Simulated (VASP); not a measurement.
# Hf2AgO4 in VASP: single point with PBEsol

Aim: the single point of Hf2AgO4 with PBEsol.

Everything below comes from runs of VASP 6.6.1. Logs are shortened: lines on timing, memory, paths and dates and some standing lists are left out, and cuts for length are marked.

## Step 1: The cell of the first run

The cell holds a slab with vacuum, 7 atoms: a = 3.567 Å, b = 3.567 Å, c = 19.814 Å, α = 90.00°, β = 90.00°, γ = 120.00°.

## Step 2: Single point, PBEsol, collinear spin

The input, INCAR:

```
SYSTEM = Hf2AgO4
PREC     = Accurate       ! precision mode
ENCUT    = 520            ! plane-wave cutoff, eV
EDIFF    = 1E-6           ! SCF threshold, eV
ISMEAR   = 0              ! smearing method
SIGMA    = 0.05           ! smearing width, eV
LREAL    = .False.        ! projectors in reciprocal space
LASPH    = .True.         ! aspherical terms in the spheres
NELM     = 200            ! most SCF steps
ALGO     = Normal         ! electronic algorithm
ISIF     = 2              ! what is computed and relaxed
LWAVE    = .False.        ! write WAVECAR
LCHARG   = .False.        ! write CHGCAR
ISPIN    = 2              ! spin polarisation
MAGMOM   = 0 0 0 0 0 0 1  ! initial moments
LORBIT   = 11             ! projections on sites
LMAXMIX  = 4              ! l up to which the mixer works
LDIPOL   = .True.       
IDIPOL   = 3            
DIPOL    = 0.5 0.5 0.342
GGA      = PS             ! functional
NBANDS   = 40             ! bands
GGA_COMPAT= .False.      
NELMDL   = -8
```

The input, KPOINTS:

```
regular mesh
0
Gamma
  9 9 1
  0 0 0
```

The input, POSCAR:

```
Hf2AgO4
1.0
    3.5670651986      0.0000000000      0.0000000000
   -1.7835325993      3.0891690789      0.0000000000
    0.0000000000      0.0000000000     19.8143927302
O Hf Ag
4 2 1
Direct
    0.0000000000      0.0000000000      0.2018734591
    0.3333333333      0.6666666667      0.2753679279
    0.6666666667      0.3333333333      0.3435241996
    0.0000000000      0.0000000000      0.4196138051
    0.6666666667      0.3333333333      0.2386206935
    0.3333333333      0.6666666667      0.3804726551
    0.6666666667      0.3333333333      0.5353149456
```

Potentials or basis: VASP PAW PBE potentials, release 64 (O, Hf_pv, Ag).

Started as:

```
> cat potpaw_PBE.64/O/POTCAR potpaw_PBE.64/Hf_pv/POTCAR potpaw_PBE.64/Ag/POTCAR > POTCAR
> mpirun -np 1 vasp_std > vasp.out
```

OUTCAR:

```text
SYSTEM = Hf2AgO4
   PREC = Accurate
   ENCUT = 520
   EDIFF = 1E-6
   ISMEAR = 0
   LREAL = .False.
   LASPH = .True.
   NELM = 200
   ISIF = 2
   ISPIN = 2
   LORBIT = 11
   GGA = PS
   NELMDL = -8

 ion  position               nearest neighbor table
   1  0.000  0.000  0.202-   5 2.18   5 2.18   5 2.18
   2  0.333  0.667  0.275-   6 2.08   5 2.18   5 2.18   5 2.18
   3  0.667  0.333  0.344-   5 2.08   6 2.19   6 2.19   6 2.19
   4  0.000  0.000  0.420-   6 2.20   6 2.20   6 2.20
   5  0.667  0.333  0.239-   3 2.08   2 2.18   2 2.18   1 2.18   1 2.18   1 2.18   2 2.18   6 3.48
                             6 3.48   6 3.48
   6  0.333  0.667  0.380-   2 2.08   3 2.19   3 2.19   3 2.19   4 2.20   4 2.20   4 2.20   5 3.48
                             5 3.48   5 3.48   7 3.70   7 3.70   7 3.70
   7  0.667  0.333  0.535-   6 3.70   6 3.70   6 3.70

  LATTYP: Found a hexagonal cell.
 ALAT       =     3.5670651986
 C/A-ratio  =     5.5548165304

  Lattice vectors:

 A1 = (   3.5670651986,   0.0000000000,   0.0000000000)
 A2 = (  -1.7835325993,   3.0891690789,   0.0000000000)
 A3 = (   0.0000000000,   0.0000000000,  19.8143927302)

Analysis of symmetry for initial positions (statically):
=====================================================================
 Subroutine PRICEL returns:
 Original cell was already a primitive cell.

 Routine SETGRP: Setting up the symmetry group for a
 hexagonal supercell.

 Subroutine GETGRP returns: Found  6 space group operations
 (whereof  6 operations were pure point group operations)
 out of a pool of 24 trial point group operations.

The static configuration has the point symmetry C_3v.

Analysis of symmetry for dynamics (positions and initial velocities):
=====================================================================
 Subroutine PRICEL returns:
 Original cell was already a primitive cell.

 Routine SETGRP: Setting up the symmetry group for a
 hexagonal supercell.

 Subroutine GETGRP returns: Found  6 space group operations
 (whereof  6 operations were pure point group operations)
 out of a pool of 24 trial point group operations.

The dynamic configuration has the point symmetry C_3v.

Analysis of structural, dynamic, and magnetic symmetry:
=====================================================================
 Subroutine PRICEL returns:
 Original cell was already a primitive cell.

 Routine SETGRP: Setting up the symmetry group for a
 hexagonal supercell.
[... 149 lines left out ...]
  ext. energy  EPLUGINS =         0.00000000
  ---------------------------------------------------
  free energy    TOTEN  =       -63.43142162 eV

  energy without entropy =      -63.42937777  energy(sigma->0) =      -63.43039969

 E-fermi :   0.0965     XC(G=0):  -5.5712

 val. band max:        0.0890452542   @ k =   0.2222   0.2222   0.0000
 cond. band min:       0.2748449353   @ k =   0.3333   0.1111   0.0000
 fundamental gap:      0.1857996811
 Fermi energy:         0.0964834457

 spin component 1

 k-point     1 :       0.0000    0.0000    0.0000
  band No.  band energies     occupation
      1     -32.5781      1.00000
      2     -32.2596      1.00000
      3     -32.0939      1.00000
      4     -32.0939      1.00000
      5     -32.0551      1.00000
      6     -32.0551      1.00000
[... 493 lines left out ...]
     38       5.2658      0.00000
     39       5.2693      0.00000
 Fermi energy:         0.0964834457

 spin component 2

 k-point     1 :       0.0000    0.0000    0.0000
  band No.  band energies     occupation
      1     -32.5781      1.00000
      2     -32.2596      1.00000
      3     -32.0939      1.00000
      4     -32.0939      1.00000
      5     -32.0550      1.00000
      6     -32.0550      1.00000
[... 493 lines left out ...]
     38       5.2658      0.00000
     39       5.2693      0.00000
 [bands above 39 left out]

------------------------ aborting loop because EDIFF is reached ----------------------------------------

 vacuum level on the upper side and lower side of the slab       (xc-potential included)         0.269        -0.415

  FORCE on cell =-STRESS in cart. coord.  units (eV):
  Direction    XX          YY          ZZ          XY          YZ          ZX
  --------------------------------------------------------------------------------------
  -------------------------------------------------------------------------------------
  Total       -9.6482107     -9.6482107     -0.5696023     -0.0000000     -0.0000000      0.0000000
  in kB      -70.7984691    -70.7984691     -4.1797359     -0.0000000     -0.0000000      0.0000000
  external PRESSURE =     -48.5922247 kB  Pullay stress =       0.0000000 kB

 VOLUME and BASIS-vectors are now :
 -----------------------------------------------------------------------------
  energy-cutoff  :      520.00
  volume of cell :      218.34
      direct lattice vectors                 reciprocal lattice vectors
     3.567065199  0.000000000  0.000000000     0.280342507  0.161855822  0.000000000
    -1.783532599  3.089169079  0.000000000     0.000000000  0.323711644  0.000000000
     0.000000000  0.000000000 19.814392730     0.000000000  0.000000000  0.050468365

 POSITION                                       TOTAL-FORCE (eV/Angst)
 -----------------------------------------------------------------------------------
      0.00000      0.00000      4.00000         0.000000      0.000000     -0.401925
     -0.00000      2.05945      5.45625         0.000000     -0.000000      0.086790
      1.78353      1.02972      6.80672        -0.000000      0.000000      0.012377
      0.00000      0.00000      8.31439        -0.000000      0.000000     -0.335443
      1.78353      1.02972      4.72812         0.000000     -0.000000      0.513309
     -0.00000      2.05945      7.53883        -0.000000      0.000000      0.122469
      1.78353      1.02972     10.60694         0.000000      0.000000      0.002424
 -----------------------------------------------------------------------------------
    total drift:                                0.000000      0.000000     -0.000395

  FREE ENERGIE OF THE ION-ELECTRON SYSTEM (eV)
  ---------------------------------------------------
  free  energy   TOTEN  =       -63.4314216155 eV

  energy  without entropy=      -63.4293777668  energy(sigma->0) =      -63.43039969

 vacuum level on the upper side and lower side of the slab         4.560         3.770

 total charge

# of ion       s       p       d       tot
------------------------------------------
    1        1.552   3.459   0.000   5.011
    2        1.559   3.554   0.000   5.113
    3        1.559   3.551   0.000   5.110
    4        1.561   3.431   0.000   4.991
    5        0.301   6.557   1.407   8.266
    6        0.298   6.552   1.390   8.240
    7        0.329   0.054   9.267   9.650
--------------------------------------------------
tot          7.160  27.157  12.065  46.381

 magnetization (x)

# of ion       s       p       d       tot
------------------------------------------
    1       -0.000  -0.000   0.000  -0.000
    2       -0.000  -0.000   0.000  -0.000
    3        0.000  -0.000   0.000  -0.000
    4       -0.000  -0.000   0.000  -0.000
    5        0.000   0.000   0.000   0.000
    6        0.000   0.000   0.000   0.000
    7       -0.000  -0.000  -0.000  -0.000
--------------------------------------------------
tot         -0.000  -0.000   0.000  -0.000
```

Run time: 19 min. Hardware: 1 thread of Intel Xeon 8259CL, shared host; peak memory 0.52 GiB.

Results:

| Property | Result |
| --- | --- |
| Free energy | -63.4314 eV |
| Largest force | 0.513 eV/Å |
| Net moment | 0.00 μB per cell |
| Valence electrons inside the program's atomic spheres | O 5.01, 5.11, 4.99 (each value once); Hf 8.27, 8.24; Ag 9.65 |

Forces in eV/Å, atoms in the order of the input:
```
O    0.000  0.000 -0.402
O    0.000  0.000  0.087
O    0.000  0.000  0.012
O    0.000  0.000 -0.335
Hf   0.000  0.000  0.513
Hf   0.000  0.000  0.122
Ag   0.000  0.000  0.002
```

Levels at points of the mesh, in eV from the Fermi level:
Spin up:
| k point | band 25 | band 26 | band 27 | band 28 | band 29 | band 30 | band 31 | band 32 |
| --- | --- | --- | --- | --- | --- | --- | --- | --- |
| (0.00, 0.00, 0.00) | -3.35 | -3.19 | -3.19 | -1.85 | 1.52 | 1.52 | 1.73 | 2.00 |
Spin down:
| k point | band 24 | band 25 | band 26 | band 27 | band 28 | band 29 | band 30 | band 31 | band 32 | band 33 |
| --- | --- | --- | --- | --- | --- | --- | --- | --- | --- | --- |
| (0.00, 0.00, 0.00) | -3.35 | -3.35 | -3.19 | -3.19 | -1.85 | 1.52 | 1.52 | 1.73 | 2.00 | 2.00 |

Caveat: the PAW data sets were made with another functional, which shifts forces and pressure a little; spin-orbit coupling is left out, which moves the levels of the heavy elements.
